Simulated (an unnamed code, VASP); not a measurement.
# SnAs: VASP beside the unnamed code, part 2 of 2

Aim: how closely do two programs agree when they are given the same cell, functional and k mesh? The cell is taken from a series of VASP runs on this material, whose earlier steps may have relaxed, scaled or displaced it; both programs get it as it stands.

VASP 6.6.1 and the unnamed code.

So far: The structure; the unnamed code: zone-centre phonons, PBEsol; VASP: zone-centre phonons, PBEsol; Comparison.

## Step 5: unnamed code: zone-centre phonons, r2SCAN

Level of this step: the unnamed code beside VASP: Kohn-Sham DFT, plane waves, r2SCAN (unnamed code).

Second derivatives magnify differences that forces hide, and they need a tight electronic threshold. The cell compared in this pair holds 47.52 Å³, against 46.67 Å³ for the pair before.

The cell is taken from a series of VASP runs on this material, whose earlier steps may have relaxed, scaled or displaced it; both programs get it as it stands.

input.yaml

```yaml
crystal:
  lattice:
    - [0.0, 2.874806813, 2.874806813]
    - [2.874806813, 0.0, 2.874806813]
    - [2.874806813, 2.874806813, 0.0]
  atoms:
    - { symbol: Sn, position: [0.0, 0.0, 0.0] }
    - { symbol: As, position: [0.5, 0.5, 0.5] }
hamiltonian:
  xc: r2scan
  pseudopotentials: { kind: paw }
kpoints:
  mp_grid: { grid: [12, 12, 12] }
scf:
  occupations: { method: methfessel_paxton, width: 0.15 }
phonons:
  method: dfpt
  qpoints: [[0, 0, 0]]
```

The run is started by

```bash
$ dft run input.yaml --threads 4 --pin off --max-ram 9216MiB --backend cpu --events-out ev --progress --plain --runs-dir out
```

Numbers of over 12 decimals in the logs are rounded to 6 here.

The program printed:

```text
[...]
Crystal: 2 atoms, lattice volume = 47.518 Å³
Basis set: ecut = 500 eV, 1243 PW (Γ), exchange–correlation on 150×150×150 points (125 copies of the dense FFT grid, shifted against one another)
Bands: 19, of which v1, the nominal top of the filled ones, is band 15 counted from 1 (14 counted from 0)
Symmetry: 48 space group operations
k-points: 163 of 1728 (irreducible under 8 space group operations, time reversal used)
[...]
k-point 2: bands = [... 11 lower, 6.0702, 9.5920, 9.5920, 11.0717, 14.9418, 14.9418, 15.2021, 17.3826]
  k-point 162: bands = [... 11 lower, 3.5302, 5.8034, 5.8034, 11.6767, 13.1287, 17.2104, 17.2104, 20.0676]
[...]
ASR residual: 2.064e-4 → 0.000e0 eV/Å²; symmetrization residual: 5.085e-6 eV/Å²
  ASR residual per site (eV/Å²): 2.06e-4 2.92e-5
  Γ frequencies (cm⁻¹): 0.00 0.00 0.00 79.23 79.23 79.23
[...]
--- Phonons (arbitrary-q DFPT): 1 explicit q-point ---
[...]
[key lines of the parts left out:]
SCF converged after 8 iterations
Free energy (F): -10903.328550 eV
Fermi energy:    10.862278 eV
```

Elapsed: 43 s, on 4 threads of Arm Neoverse V1, shared host; peak memory 1.4 GiB; 2.8 min of CPU time.

## Step 6: VASP: zone-centre phonons, r2SCAN

The same cell, functional, mesh and smearing now go to VASP, with its own data sets and cutoff.

INCAR

```
SYSTEM = SnAs
PREC = Accurate
ENCUT = 450
EDIFF = 1E-08
NELM = 100
ISMEAR = 1
SIGMA = 0.15
LREAL = .FALSE.
ALGO = Normal
METAGGA = R2SCAN
LASPH = .TRUE.
NBANDS = 15
LORBIT = 11
LWAVE = .FALSE.
LCHARG = .FALSE.
KPAR = 2
IBRION = 6
NFREE = 2
POTIM = 0.015
NSW = 1
ISIF = 2
```

POSCAR

```
SnAs
1.0
    0.0000000000      2.8748068130      2.8748068130
    2.8748068130      0.0000000000      2.8748068130
    2.8748068130      2.8748068130      0.0000000000
Sn As
1 1
Direct
    0.0000000000      0.0000000000      0.0000000000
    0.5000000000      0.5000000000      0.5000000000
```

KPOINTS

```
Automatic mesh
0
Gamma
12 12 12
0 0 0
```

The projector-augmented-wave data sets are Sn_d and As (PBE family, release 64).

The run is started by

```bash
$ mpirun -np 2 vasp_std
```

The program printed:

```text
[banner, memory and clock lines left out]
running    2 mpi-ranks, on    1 nodes
[...]
[... a notice as in an earlier step ...]

 LDA part: xc-table for (None), standard interpolation
 POSCAR, INCAR and KPOINTS ok, starting setup
[...]
entering main loop
       N       E                     dE             d eps       ncg     rms          rms(c)
DAV:   1     0.771862632420E+02    0.77186E+02   -0.87842E+03  2224   0.146E+03
DAV:   2    -0.338710059764E+02   -0.11106E+03   -0.10799E+03  2377   0.351E+02
DAV:   3    -0.423039319570E+02   -0.84329E+01   -0.83956E+01  2776   0.867E+01
DAV:   4    -0.424899004883E+02   -0.18597E+00   -0.18594E+00  2548   0.142E+01
[...]
DAV:  13    -0.395613194551E+02   -0.37608E-06   -0.29464E-07  2951   0.579E-03    0.764E-04
DAV:  14    -0.395613191698E+02    0.28529E-06   -0.69281E-08  2832   0.386E-03    0.185E-04
DAV:  15    -0.395613191790E+02   -0.91991E-08   -0.30543E-09  1591   0.676E-04
   1 F= -.39561319E+02 E0= -.39561465E+02  d E =0.436004E-03
[... from here on, the cycles between the ionic steps are left out ...]
   2 F= -.39561180E+02 E0= -.39561326E+02  d E =0.436429E-03
   3 F= -.39561180E+02 E0= -.39561326E+02  d E =0.436419E-03
   4 F= -.39561199E+02 E0= -.39561344E+02  d E =0.436418E-03
   5 F= -.39561199E+02 E0= -.39561344E+02  d E =0.436427E-03
 Finite differences progress:
  Degree of freedom:   2/  2
  Displacement:        2/  2
  Total:               4/  4
```

Hardware: 2 MPI ranks of AMD EPYC 7R43 (Zen 3), shared host.

Parts of OUTCAR (step 6):

```text
  Total        0.0083454     -0.0002233     -0.0002233     -0.0000000      0.0000000     -0.0000000
  in kB        0.2813868     -0.0075275     -0.0075275     -0.0000000      0.0000000     -0.0000000
  external PRESSURE =       0.0887772 kB  Pullay stress =       0.0000000 kB

 POSITION                                       TOTAL-FORCE (eV/Angst)
 -----------------------------------------------------------------------------------
      0.00000      0.00000      0.00000        -0.016110      0.000000      0.000000
      2.85981      2.87481      2.87481         0.016110      0.000000      0.000000
 -----------------------------------------------------------------------------------
    total drift:                                0.000064      0.000001      0.000001

  FREE ENERGIE OF THE ION-ELECTRON SYSTEM (eV)
  ---------------------------------------------------
  free  energy   TOTEN  =       -39.5611988410 eV

  energy  without entropy=      -39.5616352677  energy(sigma->0) =      -39.56134432

[... 1 part as in an earlier step ...]

[... 2 further parts left out ...]
[key lines of the parts left out:]
E-fermi :   6.8791
```

## Step 7: Side by side

What differs besides the data sets and the points named for the pairs above, as far as they apply: VASP keeps PBE cores, the unnamed code makes them for the functional; the cutoff is 500 eV in the unnamed code and 450 eV in VASP; VASP uses finite displacements, the unnamed code perturbation theory. Total energies have different zeros and are not compared.

Compared:

| quantity | unnamed code | VASP | difference |
| --- | --- | --- | --- |
| optical mode 1 to 3 (cm⁻¹) | 79.2 | 80.7 | -1.87 % |

Modes are paired by rising frequency and degeneracy, not by their patterns, so a pair may still set unlike modes beside each other.

## Step 8: Summary of results

```
r.m.s. difference of the optical zone-centre modes, each program's sorted by frequency (zone-centre phonons, PBEsol) : 1.4 cm⁻¹
difference in optical mode 1 to 3 (zone-centre phonons, PBEsol)                                                      : -1.4 %
r.m.s. difference of the optical zone-centre modes, each program's sorted by frequency (zone-centre phonons, r2SCAN) : 1.5 cm⁻¹
difference in optical mode 1 to 3 (zone-centre phonons, r2SCAN)                                                      : -1.9 %
```

What this shows: The r.m.s. difference of the optical zone-centre modes, each program's sorted by frequency is 1.4 cm⁻¹ (zone-centre phonons, PBEsol). Among the rows given in per cent, the largest difference of the zone-centre phonons, PBEsol pair is in optical mode 1 to 3, -1.4 %. Among the rows given in per cent, the largest difference of the zone-centre phonons, r2SCAN pair is in optical mode 1 to 3, -1.9 %. Such differences can come from data sets, numerical settings and the points named under the comparisons, not from the functional's error against experiment.

[Lines on the potential files, build, host, timing and source positions are cut from VASP's logs without a mark.]

[Logs are printed without paths, hosts, clocks, repeated set-up lines and the standing remarks that a program may print on its own settings, such as how far it seeks lower states.]

[Hosts, paths, dates, database ids (printed as entryN), source tags and the programs' standing remarks are cut or masked in the printed files.]
